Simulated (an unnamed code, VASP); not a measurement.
# Cross-check of NaF (Villiaumite) between VASP and the unnamed code, part 2 of 2

One calculation is typed for both programs; each brings its own data sets. How far apart do they land? The cell is taken from a series of runs on this material, whose earlier steps may have relaxed, scaled, displaced or heated it; both programs get it as it stands.

VASP 6.6.1 and the unnamed code.

So far. Step 2 (VASP: single point, HSE06): The run ends at a pressure of 0.69 GPa.

## (3) the unnamed code: single point, HSE06

Level of this step: the unnamed code beside VASP: Kohn-Sham DFT, plane waves, HSE06 (unnamed code).

The unnamed code runs on its PAW soft_1 files.

The same cell, functional and mesh now go to the unnamed code, which takes its cutoff from its data sets.

Input file input.yaml:

```yaml
crystal:
  lattice:
    - [0.0, 2.31, 2.31]
    - [2.31, 0.0, 2.31]
    - [2.31, 2.31, 0.0]
  atoms:
    - { symbol: Na, position: [0.0, 0.0, 0.0] }
    - { symbol: F, position: [0.5, 0.5, 0.5] }
kpoints:
  mp_grid: { grid: [6, 6, 6] }
  band_path:
    path:
      - [0.0, 0.0, 0.0]
      - [0.5, 0.0, 0.5]
      - [0.625, 0.25, 0.625]
      - [0.375, 0.375, 0.75]
      - [0.5, 0.5, 0.5]
      - [0.5, 0.25, 0.75]
    npoints: 1
hamiltonian:
  xc: hse06
  pseudopotentials: { kind: paw, paw: { folder: soft_1 } }
scf:
  occupations: { method: fixed }
  n_extra_bands: 4
output:
  eigenvalues: true
```

On the command line:

```
> dft run input.yaml --threads 24 --pin off --max-ram 82944MiB --backend cuda --events-out ev --progress --plain --runs-dir out --devices 1 --max-vram 78GiB
```

Numbers of over 12 decimals in the logs are rounded to 6 here.

The program printed:

```text
scf.n_extra_bands = 4 over 8 filled bands (N_el = 16.0): the run solves 12 bands
GPUs: using 1 of 1 available (devices: 1).
Engine: dft, aarch64-unknown-linux-gnu
Pseudopotentials: kind: paw
Pseudopotential: Na, paw, valence charge 9, recommended cutoff 420 eV (normal), soft_1/Na.paw
Pseudopotential: F, paw, valence charge 7, recommended cutoff 420 eV (normal), soft_1/F.paw
Functional definition: HSE06
  parameter a = 0.25
  parameter omega = 0.11/bohr
  exchange = pbe_x - a*pbe_x_sr(omega) + a*exact_x_sr(omega)
  correlation = pbe_c
davidson cushion auto → on  (no smearing: the cushion is to keep the highest requested band from converging to the state above it; pin scf.eigensolver.cushion to override)
device memory: the entry about to start is reckoned to put 0.4 GiB on a device that reports 176.6 GiB free (of which the cap on the GPU budget leaves the run 78.0 GiB)
GPU FFT provider: cuFFT
GPU libraries: cuBLAS 13.8.1, cuFFT 12.4.0, cuSOLVER 12.3.2
GPU matrix products: emulated (plane waves: as basis.precision tells), large ones in fixed point in workspaces of 1.00 GiB
Crystal: 2 atoms, lattice volume = 24.653 Å³
Basis set: ecut = 420 eV, 531 PW (Γ)
Bands: 12, of which v1, the nominal top of the filled ones, is band 8 counted from 1 (7 counted from 0)
Symmetry: 48 space group operations
Space group: Fm-3m (ITA 225), of the structure as read, at distance tolerance 2.9e-5 Å
k-points: 16 of 216
Non-local potential: Na, projectors of the file, l = 0: 3, l = 1: 2, l = 2: 1
Non-local potential: F, projectors of the file, l = 0: 2, l = 1: 2, l = 2: 1
PAW form: soft (Blöchl's): semilocal exchange-correlation on the pseudo side does not see the compensation charge
PAW frozen core: Na, regenerated for the run's functional, and the local potential with it (the file was generated under x = pbe(κ = 0.804, μ = 0.219515), c = pbe(β = 0.066725))
PAW frozen core: F, regenerated for the run's functional, and the local potential with it (the file was generated under x = pbe(κ = 0.804, μ = 0.219515), c = pbe(β = 0.066725))
PAW one-centre angular grid: Na, 110 points (default); XC on 96 Gauss nodes
PAW one-centre angular grid: F, 110 points (default); XC on 64 Gauss nodes
Initial density: superposition of atomic densities (chi_scale 0.1, normalization cell, long waves kept (reshape's long-wave potential 0.00 eV rms))
Initial wavefunctions: pseudopotential atomic-orbital guess
GPU buffer pool allocated for 13824 grid points (all kernels)
GPU transforms: local potential and band sums: pruned to the plane-wave sphere, on 24×24×24
Functional: x = pbe(κ = 0.804, μ = 0.219515), c = pbe(β = 0.066725), warm-up for x = pbe(κ = 0.804, μ = 0.219515) + 0.25 (exact − pbe) at short range (hse, ω = 0.207870 Å⁻¹), c = pbe(β = 0.066725); HSE06 as pw.x's `hse` composes it (authors' and Libxc's form: `xc: wpbeh`)
SCF iter   1: F=—  HF=-2299.934733 eV  |F-HF|=—  |Δ(HF+E_count)|=         —  Δρ=2.03e-1  dr2=7.18e0  ethr=1.00e-1  ⟨swp⟩=5.8  Hψ=692  notcnv=0
preconditioner: auto → none  [insulator: Δε(μ)=3.135 eV  Ē_g=17.947 eV  n_scr=8 (ndim 8)  ℏωp=21.2 eV  f_vac=0.000]
SCF iter   2: F=—  HF=-2297.948168 eV  |F-HF|=—  |Δ(HF+E_count)|=    1.99e0  Δρ=1.17e-1  dr2=1.98e0  ethr=4.49e-2  ⟨swp⟩=3.4  Hψ=561  notcnv=0  defer=2
iter 3 solved again at ethr=5.50e-4 eV; its pass at ethr=1.24e-2 eV (dr2=8.81e-2 eV) is discarded
SCF iter   3: F=—  HF=-2297.417704 eV  |F-HF|=—  |Δ(HF+E_count)|=   5.30e-1  Δρ=2.02e-2  dr2=8.70e-2  ethr=5.50e-4  ⟨swp⟩=2.8  Hψ=946  notcnv=0  defer=2
SCF iter   4: F=-2297.424261 eV  HF=-2297.421911 eV  |F-HF|=2.35e-3  |Δ(HF+E_count)|=   4.21e-3  Δρ=4.64e-3  dr2=3.29e-3  ethr=5.44e-4  ⟨swp⟩=3.1  Hψ=514  notcnv=0
SCF 1 stopped early in 4 iterations: F = -2297.424261 eV  dr2 = 3.29e-3
  greatest PAW one-centre occupation: 1.000 electrons in one spin orbital (limit 2), on the Na atom at site 0 (counted from 0), in its partial waves of l = 0
device memory: the entry about to start is reckoned to put 1.1 GiB on a device that reports 176.6 GiB free (of which the cap on the GPU budget leaves the run 78.0 GiB)
GPU FFT provider: cuFFT
GPU libraries: cuBLAS 13.8.1, cuFFT 12.4.0, cuSOLVER 12.3.2
GPU matrix products: emulated (plane waves: as basis.precision tells), large ones in fixed point in workspaces of 1.00 GiB
Initial density: handed on by an earlier stage of this run
Initial wavefunctions: those handed on with the density
GPU buffer pool allocated for 13824 grid points (all kernels)
GPU transforms: local potential and band sums: pruned to the plane-wave sphere, on 24×24×24
Functional: x = pbe(κ = 0.804, μ = 0.219515) + 0.25 (exact − pbe) at short range (hse, ω = 0.207870 Å⁻¹), c = pbe(β = 0.066725); HSE06 as pw.x's `hse` composes it (authors' and Libxc's form: `xc: wpbeh`)
Exchange kernel: α = 0.2500, screened, ω = 0.2079 Å⁻¹, Wigner–Seitz truncation, v(0) = 1043.3691 eV·Å³, q-mesh 6×6×6, nearest image of the exchange supercell L = 19.60 Å, pair-density grid 15×15×15, without the augmentation charges, whose exchange is taken in its separable form by FFT convolution over the k-point mesh (sized by the pseudopotential files, 18×18×18 at the most), smooth part of the exact exchange by density-matrix convolution in up to 1.15 GiB of GPU memory as planned if the GPU has room (build and FFT work areas not counted)
Frozen-core exchange: fock
SCF iter   1: F=—  HF=-2297.436871 eV  |F-HF|=—  |Δ(HF+E_count)|=         —  Δρ=9.96e-3  dr2=2.63e-2  ethr=2.05e-4  ⟨swp⟩=4.0  Hψ=689  notcnv=0
preconditioner: auto → none  [insulator: Δε(μ)=8.546 eV  Ē_g=29.745 eV  n_scr=8 (ndim 8)  ℏωp=28.0 eV  f_vac=0.084]
SCF iter   2: F=—  HF=-2297.434307 eV  |F-HF|=—  |Δ(HF+E_count)|=   2.56e-3  Δρ=4.01e-3  dr2=2.09e-3  ethr=1.50e-4  ⟨swp⟩=2.3  Hψ=458  notcnv=0
SCF iter   3: F=—  HF=-2297.437870 eV  |F-HF|=—  |Δ(HF+E_count)|=   3.56e-3  Δρ=9.86e-4  dr2=2.53e-4  ethr=1.06e-5  ⟨swp⟩=3.1  Hψ=555  notcnv=0  defer=1
SCF iter   4: F=—  HF=-2297.437814 eV  |F-HF|=—  |Δ(HF+E_count)|=   5.67e-5  Δρ=1.53e-4  dr2=6.30e-6  ethr=1.35e-6  ⟨swp⟩=3.1  Hψ=534  notcnv=0  defer=1
SCF iter   5: F=-2297.437835 eV  HF=-2297.437836 eV  |F-HF|=9.50e-7  |Δ(HF+E_count)|=   2.26e-5  Δρ=8.57e-5  dr2=1.48e-6  ethr=2.42e-8  ⟨swp⟩=3.6  Hψ=629  notcnv=0  defer=1
SCF 2 stopped early in 5 iterations: F = -2297.437835 eV  dr2 = 1.48e-6
  greatest PAW one-centre occupation: 0.999 electrons in one spin orbital (limit 2), on the Na atom at site 0 (counted from 0), in its partial waves of l = 0
hybrid outer 1: dexx = +3.648e-3 eV, tail = 1.87e-5 eV
GPU FFT provider: cuFFT
GPU libraries: cuBLAS 13.8.1, cuFFT 12.4.0, cuSOLVER 12.3.2
GPU matrix products: emulated (plane waves: as basis.precision tells), large ones in fixed point in workspaces of 1.00 GiB
GPU buffer pool allocated for 13824 grid points (all kernels)
GPU transforms: local potential and band sums: pruned to the plane-wave sphere, on 24×24×24
Exchange kernel: α = 0.2500, screened, ω = 0.2079 Å⁻¹, Wigner–Seitz truncation, v(0) = 1043.3691 eV·Å³, q-mesh 6×6×6, nearest image of the exchange supercell L = 19.60 Å, pair-density grid 15×15×15, without the augmentation charges, whose exchange is taken in its separable form by FFT convolution over the k-point mesh (sized by the pseudopotential files, 18×18×18 at the most), smooth part of the exact exchange by density-matrix convolution in up to 1.15 GiB of GPU memory as planned if the GPU has room (build and FFT work areas not counted)
Frozen-core exchange: fock
SCF iter   1: F=—  HF=-2297.437891 eV  |F-HF|=—  |Δ(HF+E_count)|=         —  Δρ=8.30e-5  dr2=1.39e-6  ethr=5.86e-7  ⟨swp⟩=2.1  Hψ=450  notcnv=0
preconditioner: auto → none  [insulator: Δε(μ)=8.536 eV  Ē_g=29.669 eV  n_scr=8 (ndim 8)  ℏωp=28.0 eV  f_vac=0.133]
iter 2 solved again at ethr=6.58e-10 eV; its pass at ethr=7.52e-9 eV (dr2=1.05e-7 eV) is discarded
SCF iter   2: F=—  HF=-2297.437890 eV  |F-HF|=—  |Δ(HF+E_count)|=   3.57e-7  Δρ=2.59e-5  dr2=1.21e-7  ethr=6.58e-10  ⟨swp⟩=2.0  Hψ=1059  notcnv=0
SCF iter   3: F=—  HF=-2297.437890 eV  |F-HF|=—  |Δ(HF+E_count)|=   2.13e-9  Δρ=2.12e-5  dr2=1.01e-7  ethr=6.58e-10  ⟨swp⟩=3.2  Hψ=592  notcnv=0
SCF iter   4: F=-2297.437890 eV  HF=-2297.437890 eV  |F-HF|=1.65e-8  |Δ(HF+E_count)|=   2.17e-8  Δρ=1.00e-5  dr2=3.64e-8  ethr=5.08e-10  ⟨swp⟩=2.0  Hψ=448  notcnv=0
SCF 3 converged in 4 iterations: F = -2297.437890 eV  dr2 = 3.64e-8
hybrid outer 2: dexx = +1.394e-7 eV, tail = 7.95e-8 eV, Δε = 3.51e-3 eV (about 3.76e-4 eV left of the loop's levels)
device memory: the entry about to start is reckoned to put 0.3 GiB on a device that reports 181.8 GiB free (of which the cap on the GPU budget leaves the run 78.0 GiB)
NSCF: frozen V_eff on 6 k-points
hybrid SCF converged: 2 outer / 9 inner (+4 warm-up), last move |dexx| = 1.39e-7 eV, tail = 7.95e-8 eV
Stability not checked: this state was not tested for a lower state beside it, because the functional holds exact exchange (a hybrid, or Hartree-Fock), whose exchange loop this test does not read (fock_operator; see scf.lower_state_search)
Free energy (F): -2297.437890 eV
Frozen-core exchange: fock
Harris-Foulkes:  -2297.437890 eV  (|F-HF|=1.65e-8)
Internal energy: -2297.437890 eV  (E = F + TS)
E sigma→0 (E₀):  -2297.437890 eV
Fermi energy:    -0.705447 eV
--- Per-component energies (eV) ---
  E_band       = -278.458016
  E_kinetic    = 315.119019
  E_local      = -1849.516261  (includes V_loc(G=0)·N_el)
  E_nonlocal   = 364.561233
  E_hartree    = 629.433424
  E_xc         = -92.676397
  E_vxc        = -117.898939  (∫ρ·V_xc dr)
  E_exx        = -69.884471  (= α·E_x^exact, valence–valence)
  E_paw        = -451.574142  (= ΣΔE_a)
  E_vpaw       = -109.824078  (= ΣTr[D̂ρ^β])
  E_aug_tail   = 0.000737  (compensation charges beyond the density's cutoff)
  E_ewald      = -1142.836923
  E_core_change = -0.064110  (= ΣΔE_core)
  E_smearing   = -0.000000  (= −TS)
  E_closure    = -0.000000  (closes the sum)
  Σ components = -2297.437890   (vs F -2297.437890, Δ=0.00e0)
--- Band table (eV; the first three rows and the last of 16) ---
  k-point 0: bands = [... 4 lower, -20.9756, -0.7054, -0.7054, -0.7054, 7.8292, 20.6645, 20.6645, 20.6645]
  k-point 1: bands = [... 4 lower, -20.7172, -1.1860, -0.7750, -0.7750, 8.7685, 18.1333, 21.1011, 21.1011]
  k-point 2: bands = [... 4 lower, -20.4003, -1.9904, -0.9118, -0.9118, 10.8134, 15.6619, 21.8065, 21.8065]
  k-point 15: bands = [... 4 lower, -20.6617, -1.8357, -1.3883, -1.2648, 14.8418, 14.8879, 16.4456, 19.6653]
```

Run time: 2.8 s. Hardware: 1 × NVIDIA GB200 (shared by up to 2 runs) with 24 threads of Arm Neoverse V2, shared host; peak memory 1.1 GiB.

## (4) Side by side

Known differences besides the potentials themselves: exact exchange at q = 0 is treated differently, which shows on coarse meshes; VASP keeps PBE cores, the unnamed code makes them for the functional; fixed occupations in the unnamed code, narrow Gaussian smearing in VASP; the data sets hold 16 valence electrons in the unnamed code (on its PAW soft_1 files) and 14 in VASP; the cutoff is 420 eV in the unnamed code and 520 eV in VASP; VASP takes a coarser grid for exact exchange (PRECFOCK = Fast). Total energies have different zeros and are not compared.

The two programs side by side:

| quantity | unnamed code | VASP | difference |
| --- | --- | --- | --- |
| gap on the k mesh (eV) | 8.535 | 8.503 | +0.032 |

A gap on the mesh is an upper bound, since the band edges may lie between its points.

## (5) Results

```yaml
difference_in_gap_on_the_k_mesh_single_point_hse06: 0.032 eV
```

What this shows: The difference in gap on the k mesh is 0.032 eV (single point, HSE06), within the 0.08 eV picked in this series as the mark of a large difference. The data sets hold unlike numbers of valence electrons (16 in the unnamed code and 14 in VASP), so part of the differences may come from the potentials. How closely two codes agree says nothing of how well the functional describes the real material.

[Lines on the potential files, build, host, timing and source positions are cut from VASP's logs without a mark.]

[Logs are printed without paths, hosts, clocks, repeated set-up lines and the standing remarks that a program may print on its own settings, such as how far it seeks lower states.]

[Hosts, paths, dates, database ids (printed as entryN), source tags and the programs' standing remarks are cut or masked in the printed files.]

[VASP runs that did not converge can be left out without a line of their own.]
